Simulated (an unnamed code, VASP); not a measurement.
# Cross-check of Al2O3 (Corundum) between VASP and the unnamed code, part 2 of 3

One calculation is typed for both programs; each brings its own data sets. How far apart do they land? The cell is taken from a series of runs on this material, whose earlier steps may have relaxed, scaled, displaced or heated it; both programs get it as it stands.

VASP 6.6.1 and the unnamed code.

So far: Set-up; VASP: zone-centre phonons, LDA.

## 2. VASP: zone-centre phonons, LDA (continued)

Level of this step: LDA; plane waves and PAW (Al, O) (VASP).

From OUTCAR (step 2):

```text
ion  position               nearest neighbor table
   1  0.352  0.352  0.352-   8 1.85  10 1.85   9 1.85   6 1.96   5 1.96   7 1.96   2 2.64   3 2.79
                             3 2.79   3 2.79   2 3.21   2 3.21   2 3.21
   2  0.148  0.148  0.148-   8 1.85   9 1.85  10 1.85   7 1.96   5 1.96   6 1.96   1 2.64   4 2.79
                             4 2.79   4 2.79   1 3.21   1 3.21   1 3.21
   3  0.648  0.648  0.648-   5 1.85   7 1.85   6 1.85   9 1.96   8 1.96  10 1.96   4 2.64   1 2.79
                             1 2.79   1 2.79   4 3.21   4 3.21   4 3.21
   4  0.852  0.852  0.852-   5 1.85   6 1.85   7 1.85  10 1.96   8 1.96   9 1.96   3 2.64   2 2.79
                             2 2.79   2 2.79   3 3.21   3 3.21   3 3.21
   5  0.556  0.944  0.250-   3 1.85   4 1.85   1 1.96   2 1.96
   6  0.250  0.556  0.944-   4 1.85   3 1.85   1 1.96   2 1.96
   7  0.944  0.250  0.556-   3 1.85   4 1.85   2 1.96   1 1.96
   8  0.444  0.056  0.750-   1 1.85   2 1.85   3 1.96   4 1.96
   9  0.750  0.444  0.056-   2 1.85   1 1.85   3 1.96   4 1.96
  10  0.056  0.750  0.444-   1 1.85   2 1.85   4 1.96   3 1.96

  LATTYP: Found a trigonal (rhomboedric) cell.
 ALAT       =     5.1170005027
 COS(alpha) =     0.5688952781

 Subroutine GETGRP returns: Found 12 space group operations
 (whereof  6 operations were pure point group operations)

The static configuration has the point symmetry S_6 .
 The point group associated with its full space group is D_3d.

 Found     32 irreducible k-points:

   k-points           NKPTS =     32   k-points in BZ     NKDIM =     32   number of bands    NBANDS=     34

   dimension x,y,z NGX =    42 NGY =   42 NGZ =   42
   dimension x,y,z NGXF=    84 NGYF=   84 NGZF=   84

   ENCUT  =  600.0 eV  44.10 Ry    6.64 a.u.  10.22 10.22 10.22*2*pi/ulx,y,z

   NELECT =      48.0000    total number of electrons

 k-points in reciprocal lattice and weights: Automatic mesh
   0.00000000  0.00000000  0.00000000       0.005
   0.16666667  0.00000000  0.00000000       0.028
   0.33333333  0.00000000  0.00000000       0.028
   0.50000000  0.00000000  0.00000000       0.014
   0.16666667  0.16666667  0.00000000       0.028
   0.33333333  0.16666667  0.00000000       0.056
   0.50000000  0.16666667  0.00000000       0.056
  -0.33333333  0.16666667 -0.00000000       0.056
  -0.16666667  0.16666667  0.00000000       0.028
[...]
-0.33333333  0.50000000  0.33333333       0.028
   0.50000000  0.50000000  0.50000000       0.005

 average (electrostatic) potential at core
       1 -69.6051       2 -69.6051       3 -69.6051       4 -69.6051       5 -68.1613
       6 -68.1613       7 -68.1613       8 -68.1613       9 -68.1613      10 -68.1613

   2 f  =   22.196127 THz   139.462380 2PiTHz  740.383106 cm-1    91.795765 meV
             X         Y         Z           dx          dy          dz
      0.000000  0.000000  4.561491    -0.088987    0.074472    0.000000
      0.000000  0.000000  1.917817     0.088987    0.074473    0.000000
      0.000000  0.000000  8.397126     0.088987   -0.074472   -0.000000
      0.000000  0.000000 11.040800    -0.088987   -0.074473   -0.000000
     -0.923355  1.371612  7.559193     0.000001    0.409654   -0.337481
     -0.726173 -1.485455  7.559193     0.256840   -0.035209    0.168739
      1.649528  0.113843  7.559193    -0.256842   -0.035206    0.168742
      0.923355 -1.371612  5.399424    -0.000001   -0.409654    0.337481
      0.726173  1.485455  5.399424    -0.256840    0.035209   -0.168739
     -1.649528 -0.113843  5.399424     0.256842    0.035206   -0.168742

   3 f  =   22.182008 THz   139.373668 2PiTHz  739.912150 cm-1    91.737373 meV
             X         Y         Z           dx          dy          dz
      0.000000  0.000000  4.561491    -0.000000    0.000000   -0.062762
      0.000000  0.000000  1.917817     0.000000    0.000000   -0.062762
      0.000000  0.000000  8.397126     0.000000   -0.000000    0.062762
      0.000000  0.000000 11.040800    -0.000000   -0.000000    0.062762
     -0.923355  1.371612  7.559193    -0.000000    0.230804   -0.332821
     -0.726173 -1.485455  7.559193    -0.199882   -0.115402   -0.332821
      1.649528  0.113843  7.559193     0.199882   -0.115402   -0.332821
      0.923355 -1.371612  5.399424     0.000000   -0.230804    0.332821
      0.726173  1.485455  5.399424     0.199882    0.115402    0.332821
     -1.649528 -0.113843  5.399424    -0.199882    0.115402    0.332821

   4 f  =   20.456996 THz   128.535098 2PiTHz  682.371945 cm-1    84.603300 meV
             X         Y         Z           dx          dy          dz
      0.000000  0.000000  4.561491    -0.000000   -0.000000   -0.190612
      0.000000  0.000000  1.917817    -0.000000    0.000000    0.190612
      0.000000  0.000000  8.397126    -0.000000   -0.000000   -0.190612
      0.000000  0.000000 11.040800    -0.000000    0.000000    0.190612
     -0.923355  1.371612  7.559193     0.377418   -0.000000    0.000000
     -0.726173 -1.485455  7.559193    -0.188709    0.326854    0.000000
      1.649528  0.113843  7.559193    -0.188709   -0.326854   -0.000000
      0.923355 -1.371612  5.399424     0.377418   -0.000000   -0.000000
      0.726173  1.485455  5.399424    -0.188709    0.326854    0.000000
     -1.649528 -0.113843  5.399424    -0.188709   -0.326854   -0.000000

   5 f  =   19.023831 THz   119.530253 2PiTHz  634.566684 cm-1    78.676206 meV
             X         Y         Z           dx          dy          dz
      0.000000  0.000000  4.561491    -0.000000   -0.000000    0.093558
      0.000000  0.000000  1.917817    -0.000000    0.000000   -0.093558
      0.000000  0.000000  8.397126     0.000000    0.000000   -0.093558
      0.000000  0.000000 11.040800     0.000000   -0.000000    0.093558
     -0.923355  1.371612  7.559193     0.401038   -0.000000   -0.000000
     -0.726173 -1.485455  7.559193    -0.200519    0.347309   -0.000000
      1.649528  0.113843  7.559193    -0.200519   -0.347309    0.000000
      0.923355 -1.371612  5.399424    -0.401038   -0.000000   -0.000000
      0.726173  1.485455  5.399424     0.200519   -0.347309    0.000000
     -1.649528 -0.113843  5.399424     0.200519    0.347309   -0.000000

   6 f  =   18.700347 THz   117.497743 2PiTHz  623.776420 cm-1    77.338385 meV
             X         Y         Z           dx          dy          dz
      0.000000  0.000000  4.561491     0.098460    0.105460   -0.000000
      0.000000  0.000000  1.917817     0.098438   -0.105481    0.000000
      0.000000  0.000000  8.397126     0.098460    0.105460   -0.000000
      0.000000  0.000000 11.040800     0.098438   -0.105481    0.000000
     -0.923355  1.371612  7.559193     0.294790    0.000048   -0.000005
     -0.726173 -1.485455  7.559193    -0.275189   -0.329108   -0.040983
      1.649528  0.113843  7.559193    -0.275258    0.329087    0.040987
      0.923355 -1.371612  5.399424     0.294790    0.000048   -0.000005
      0.726173  1.485455  5.399424    -0.275189   -0.329108   -0.040983
     -1.649528 -0.113843  5.399424    -0.275258    0.329087    0.040987

   7 f  =   18.700347 THz   117.497743 2PiTHz  623.776420 cm-1    77.338385 meV
             X         Y         Z           dx          dy          dz
      0.000000  0.000000  4.561491    -0.105460    0.098460   -0.000000
      0.000000  0.000000  1.917817     0.105481    0.098438   -0.000000
      0.000000  0.000000  8.397126    -0.105460    0.098460   -0.000000
      0.000000  0.000000 11.040800     0.105481    0.098438   -0.000000
     -0.923355  1.371612  7.559193     0.000031   -0.465228    0.047325
     -0.726173 -1.485455  7.559193    -0.329126    0.104751   -0.023667
      1.649528  0.113843  7.559193     0.329069    0.104820   -0.023658
      0.923355 -1.371612  5.399424     0.000031   -0.465228    0.047325
      0.726173  1.485455  5.399424    -0.329126    0.104751   -0.023667
     -1.649528 -0.113843  5.399424     0.329069    0.104820   -0.023658

   8 f  =   17.838211 THz   112.080785 2PiTHz  595.018668 cm-1    73.772879 meV
             X         Y         Z           dx          dy          dz
      0.000000  0.000000  4.561491    -0.000000    0.000000    0.462241
      0.000000  0.000000  1.917817    -0.000000   -0.000000   -0.462241
      0.000000  0.000000  8.397126    -0.000000    0.000000    0.462241
      0.000000  0.000000 11.040800    -0.000000   -0.000000   -0.462241
     -0.923355  1.371612  7.559193     0.155634   -0.000000    0.000000
     -0.726173 -1.485455  7.559193    -0.077817    0.134783    0.000000
      1.649528  0.113843  7.559193    -0.077817   -0.134783   -0.000000
      0.923355 -1.371612  5.399424     0.155634   -0.000000    0.000000
      0.726173  1.485455  5.399424    -0.077817    0.134783    0.000000
     -1.649528 -0.113843  5.399424    -0.077817   -0.134783   -0.000000

   9 f  =   17.324135 THz   108.850752 2PiTHz  577.870951 cm-1    71.646834 meV
             X         Y         Z           dx          dy          dz
      0.000000  0.000000  4.561491    -0.000000    0.000000    0.182296
      0.000000  0.000000  1.917817     0.000000    0.000000    0.182296
      0.000000  0.000000  8.397126    -0.000000    0.000000    0.182296
      0.000000  0.000000 11.040800     0.000000    0.000000    0.182296
     -0.923355  1.371612  7.559193     0.000000    0.345847   -0.157803
     -0.726173 -1.485455  7.559193    -0.299513   -0.172924   -0.157803
      1.649528  0.113843  7.559193     0.299513   -0.172924   -0.157803
      0.923355 -1.371612  5.399424     0.000000    0.345847   -0.157803
      0.726173  1.485455  5.399424    -0.299513   -0.172924   -0.157803
     -1.649528 -0.113843  5.399424     0.299513   -0.172924   -0.157803
    [... 271 further lines ...]
      0.726173  1.485455  5.399424     0.271549   -0.068680    0.000045
     -1.649528 -0.113843  5.399424     0.271551   -0.068692   -0.000061

 MACROSCOPIC STATIC DIELECTRIC TENSOR IONIC CONTRIBUTION
 ------------------------------------------------------
           6.112745    -0.000000     0.000000
          -0.000000     6.112745     0.000000
           0.000000     0.000000     8.077471
 ------------------------------------------------------

 ELASTIC MODULI CONTR FROM IONIC RELAXATION (kBar)
 Direction    XX          YY          ZZ          XY          YZ          ZX
 --------------------------------------------------------------------------------
 XX        -379.7808    164.1188    140.4342     -0.0000    118.7652      0.0000
 YY         164.1188   -379.7808    140.4342      0.0000   -118.7652     -0.0000
 ZZ         140.4342    140.4342   -211.3886     -0.0000     -0.0000      0.0000
 XY          -0.0000      0.0000     -0.0000   -271.9611      0.0000    117.7087
 YZ         118.7652   -118.7652     -0.0000      0.0000   -143.1335     -0.0000
 ZX           0.0000     -0.0000      0.0000    117.7087     -0.0000   -141.8009
 --------------------------------------------------------------------------------

 PIEZOELECTRIC TENSOR IONIC CONTR  for field in x, y, z        (C/m^2)
          XX          YY          ZZ          XY          YZ          ZX
  --------------------------------------------------------------------------------
  x     0.00000    -0.00000    -0.00000    -0.00000     0.00000     0.00000
  y     0.00000     0.00000    -0.00000    -0.00000     0.00000    -0.00000
  z    -0.00000    -0.00000     0.00000    -0.00000    -0.00000     0.00000
```

(Continued in part 3 of 3.)

[Lines on the potential files, build, host, timing and source positions are cut from VASP's logs without a mark.]

[Logs are printed without paths, hosts, clocks, repeated set-up lines and the standing remarks that a program may print on its own settings, such as how far it seeks lower states.]

[Hosts, paths, dates, database ids (printed as entryN), source tags and the programs' standing remarks are cut or masked in the printed files.]

[VASP runs that did not converge can be left out without a line of their own.]
